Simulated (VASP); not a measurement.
# ThTe (Pm-3m) in VASP: notebook, part 3 of 3

VASP 6.6.1. Earlier steps stand in the parts before.

## (6) Electric field gradients, PBE (volume scaled by 0.9405, crystal datasets)

The input, INCAR:

```
SYSTEM = ThTe
PREC     = Accurate       ! precision mode
ENCUT    = 520            ! plane-wave cutoff, eV
EDIFF    = 1E-8           ! SCF threshold, eV
ISMEAR   = -1             ! smearing method
SIGMA    = 0.05           ! smearing width, eV
LREAL    = .False.        ! projectors in reciprocal space
LASPH    = .True.         ! aspherical terms in the spheres
NELM     = 100            ! most SCF steps
ALGO     = Fast           ! electronic algorithm
ISIF     = 2              ! what is computed and relaxed
LWAVE    = .False.        ! write WAVECAR
LCHARG   = .False.        ! write CHGCAR
GGA      = PE             ! functional
LEFG     = .True.       
NBANDS   = 16             ! bands
```

The input, KPOINTS:

```
regular mesh
0
Gamma
  11 11 11
  0 0 0
```

The input, POSCAR:

```
ThTe
1.0
    3.7495406146      0.0000000000      0.0000000000
    0.0000000000      3.7495406146      0.0000000000
    0.0000000000      0.0000000000      3.7495406146
Th Te
1 1
Direct
    0.0000000000      0.0000000000      0.0000000000
    0.5000000000      0.5000000000      0.5000000000
```

Potentials or basis: VASP PAW PBE potentials, release 64 (Th, Te).

Started as:

```bash
> cat potpaw_PBE.64/Th/POTCAR potpaw_PBE.64/Te/POTCAR > POTCAR
> mpirun -np 1 vasp_std > vasp.out
```

OUTCAR:

```text
SYSTEM = ThTe
   PREC = Accurate
   ENCUT = 520
   EDIFF = 1E-8
   ISMEAR = -1
   LREAL = .False.
   LASPH = .True.
   NELM = 100
   ISIF = 2
   GGA = PE

 ion  position               nearest neighbor table
   1  0.000  0.000  0.000-   2 3.25   2 3.25   2 3.25   2 3.25   2 3.25   2 3.25   2 3.25   2 3.25

   2  0.500  0.500  0.500-   1 3.25   1 3.25   1 3.25   1 3.25   1 3.25   1 3.25   1 3.25   1 3.25

  LATTYP: Found a simple cubic cell.
 ALAT       =     3.7495406146

  Lattice vectors:

 A1 = (   3.7495406146,   0.0000000000,   0.0000000000)
 A2 = (   0.0000000000,   3.7495406146,   0.0000000000)
 A3 = (   0.0000000000,   0.0000000000,   3.7495406146)

Analysis of symmetry for initial positions (statically):
=====================================================================
 Subroutine PRICEL returns:
 Original cell was already a primitive cell.

 Routine SETGRP: Setting up the symmetry group for a
 simple cubic supercell.

 Subroutine GETGRP returns: Found 48 space group operations
 (whereof 48 operations were pure point group operations)
 out of a pool of 48 trial point group operations.

The static configuration has the point symmetry O_h .

Analysis of symmetry for dynamics (positions and initial velocities):
=====================================================================
 Subroutine PRICEL returns:
 Original cell was already a primitive cell.

 Routine SETGRP: Setting up the symmetry group for a
 simple cubic supercell.

 Subroutine GETGRP returns: Found 48 space group operations
 (whereof 48 operations were pure point group operations)
 out of a pool of 48 trial point group operations.

The dynamic configuration has the point symmetry O_h .

 Subroutine INISYM returns: Found 48 space group operations
 (whereof 48 operations are pure point group operations),
 and found     1 'primitive' translations

----------------------------------------------------------------------------------------

                                     Primitive cell

  volume of cell :      52.7150

  direct lattice vectors                    reciprocal lattice vectors
     3.749540615  0.000000000  0.000000000     0.266699338  0.000000000  0.000000000
     0.000000000  3.749540615  0.000000000     0.000000000  0.266699338  0.000000000
     0.000000000  0.000000000  3.749540615     0.000000000  0.000000000  0.266699338

  length of vectors
     3.749540615  3.749540615  3.749540615     0.266699338  0.266699338  0.266699338

  position of ions in fractional coordinates (direct lattice)
     0.000000000  0.000000000  0.000000000
     0.500000000  0.500000000  0.500000000

  ion indices of the primitive-cell ions
   primitive index   ion index
                 1           1
                 2           2

----------------------------------------------------------------------------------------

 KPOINTS: regular mesh

Automatic generation of k-mesh.
 Grid dimensions read from file:
 generate k-points for:   11   11   11

[... 73 lines left out ...]
   PSTRESS=    0.0 pullay stress
   NELECT =      18.0000    total number of electrons
   NUPDOWN=      -1.0000    fix difference up-down
   EMIN   =  10.00;   EMAX   =-10.00  energy-range for DOS
   EFERMI =   0.00;   METHOD = LEGACY
   ISMEAR =    -1;   SIGMA  =   0.05  broadening in eV -4-tet -1-fermi 0-gaus
   EFERMI_NEDOS =   21; number of points for ismear=-14 and -15
   IALGO  =     68    algorithm
   IMIX   =      4    mixing-type and parameters
     AMIX     =   0.40;   BMIX     =  1.00
     AMIX_MAG =   1.60;   BMIX_MAG =  1.00
  volume/ion in A,a.u.               =      26.36       177.87
  Fermi-wavevector in a.u.,A,eV,Ry     =   1.144250  2.162319 17.814219  1.309308
  Thomas-Fermi vector in A             =   2.280943
   LORBIT       =      0    0 simple, 1 ext, 2 COOP (PROOUT), +10 PAW based schemes
   GGA     = PE    functional components
   LHFCALC =     F    Hartree Fock is set to
   AEXX    =    0.0000 exact exchange contribution
   IVDW    =     0    specifies the selected vdW correction
   LEPSILON=     F    determine dielectric tensor
   LRPA    =     F    only Hartree local field effects (RPA)
 non-spin polarized calculation
 RMM-DIIS sequential band-by-band and
  energy-cutoff  :      520.00
  volume of cell :       52.71
 maximum number of plane-waves:      1432
 NGX is ok and might be reduce to    28
   NGX = 13   NGY = 13   NGZ = 13

 number of electron      18.0000002 magnetization

 Free energy of the ion-electron system (eV)
  ---------------------------------------------------
  ext. energy  EPLUGINS =         0.00000000
  ---------------------------------------------------
  free energy    TOTEN  =       -12.67523919 eV

  energy without entropy =      -12.66481373  energy(sigma->0) =      -12.67002646

 E-fermi :  10.2885     XC(G=0): -11.1435

 val. band max:       10.2616512524   @ k =   0.2727   0.0909   0.0000
 cond. band min:      10.3091156328   @ k =   0.3636   0.3636   0.2727
 fundamental gap:      0.0474643804
 Fermi energy:        10.2885025092

 k-point     1 :       0.0000    0.0000    0.0000
  band No.  band energies     occupation
      1     -29.8039      2.00000
      2      -7.4792      2.00000
      3      -7.4792      2.00000
      4      -7.4792      2.00000
      5      -3.2547      2.00000
      6       7.8527      2.00000
[... 433 lines left out ...]
      3      -7.5084      2.00000
      4      -7.4706      2.00000
      5      -2.0783      2.00000
      6       5.0534      2.00000
[... 8 lines left out ...]
     15      12.6537      0.00000
     16      12.7492      0.00000

 [... further k-points ...]

------------------------ aborting loop because EDIFF is reached ----------------------------------------

  FORCE on cell =-STRESS in cart. coord.  units (eV):
  Direction    XX          YY          ZZ          XY          YZ          ZX
  --------------------------------------------------------------------------------------
  -------------------------------------------------------------------------------------
  Total        2.7370867      2.7370867      2.7370867     -0.0000000      0.0000000      0.0000000
  in kB       83.1888163     83.1888163     83.1888163     -0.0000000      0.0000000      0.0000000
  external PRESSURE =      83.1888163 kB  Pullay stress =       0.0000000 kB

 VOLUME and BASIS-vectors are now :
 -----------------------------------------------------------------------------
  energy-cutoff  :      520.00
  volume of cell :       52.71
      direct lattice vectors                 reciprocal lattice vectors
     3.749540615  0.000000000  0.000000000     0.266699338  0.000000000  0.000000000
     0.000000000  3.749540615  0.000000000     0.000000000  0.266699338  0.000000000
     0.000000000  0.000000000  3.749540615     0.000000000  0.000000000  0.266699338

 POSITION                                       TOTAL-FORCE (eV/Angst)
 -----------------------------------------------------------------------------------
      0.00000      0.00000      0.00000         0.000000      0.000000      0.000000
      1.87477      1.87477      1.87477         0.000000      0.000000      0.000000
 -----------------------------------------------------------------------------------
    total drift:                               -0.000000      0.000000     -0.000000

  FREE ENERGIE OF THE ION-ELECTRON SYSTEM (eV)
  ---------------------------------------------------
  free  energy   TOTEN  =       -12.6752391877 eV

  energy  without entropy=      -12.6648137329  energy(sigma->0) =      -12.67002646

 Electric field gradients (V/A^2)
---------------------------------------------------------------------
 ion       V_xx      V_yy      V_zz      V_xy      V_xz      V_yz
---------------------------------------------------------------------
   1       0.000    -0.000    -0.000    -0.000    -0.000     0.000
   2      -0.000    -0.000    -0.000     0.000     0.000    -0.000
---------------------------------------------------------------------

 Electric field gradients after diagonalization (V/A^2)
 (convention: |V_zz| > |V_xx| > |V_yy|)
----------------------------------------------------------------------
 ion       V_xx      V_yy      V_zz     asymmetry (V_yy - V_xx)/ V_zz
----------------------------------------------------------------------
   1       0.000    -0.000    -0.000       1.364
   2      -0.000    -0.000    -0.000      -0.053
----------------------------------------------------------------------

           NMR quadrupolar parameters

 Cq : quadrupolar parameter    Cq=e*Q*V_zz/h
 eta: asymmetry parameters     (V_yy - V_xx)/ V_zz
 Q  : nuclear electric quadrupole moment in mb (millibarn)
----------------------------------------------------------------------
 ion       Cq(MHz)       eta       Q (mb)
----------------------------------------------------------------------
   1      -0.000       1.364       1.000
   2      -0.000      -0.053       1.000
----------------------------------------------------------------------
```

It took 86 s on 1 thread of Intel Xeon Platinum 8488C (Sapphire Rapids), shared host; peak memory 0.21 GiB.

What came out:

```
Free energy            : -12.6752 eV
Pressure               : 8.3 GPa
Band gap on the k mesh : none (metal or under the smearing width)
```

Electric field gradients, principal values (V/Å²):
```
atom    Vxx    Vyy    Vzz
1 Th  0.000  0.000  0.000
2 Te  0.000  0.000  0.000
```

Caveat: spin-orbit coupling is left out, which moves the levels of the heavy elements.

## (7) The runs side by side

```csv
cell,k mesh,gap on the mesh (eV),pressure (GPa)
"equal xy, yz and zx shear strains of -4 %, PAW files",10 × 10 × 10,none,2.4
"z stretched by -3 % at fixed volume, PAW files",10 × 10 × 10,none,1.8
"atom 1 (Th) moved by [0.046188, 0.046188, 0.046188] A, PAW files",10 × 10 × 10,none,1.9
as given,11 × 11 × 11,none,1.9
"volume scaled by 0.9405, crystal datasets",11 × 11 × 11,none,8.3
```

Alike in all rows: task electric field gradients; level PBE; potentials or basis VASP PAW PBE potentials, release 64 (Th, Te); no spin polarisation; cutoff (eV) 520; smearing fermi-dirac 0.05 eV.

Caveats: spin-orbit coupling is left out, which moves the levels of the heavy elements.

Total energies depend on the potentials used, so only differences within one code and one set of settings carry meaning.
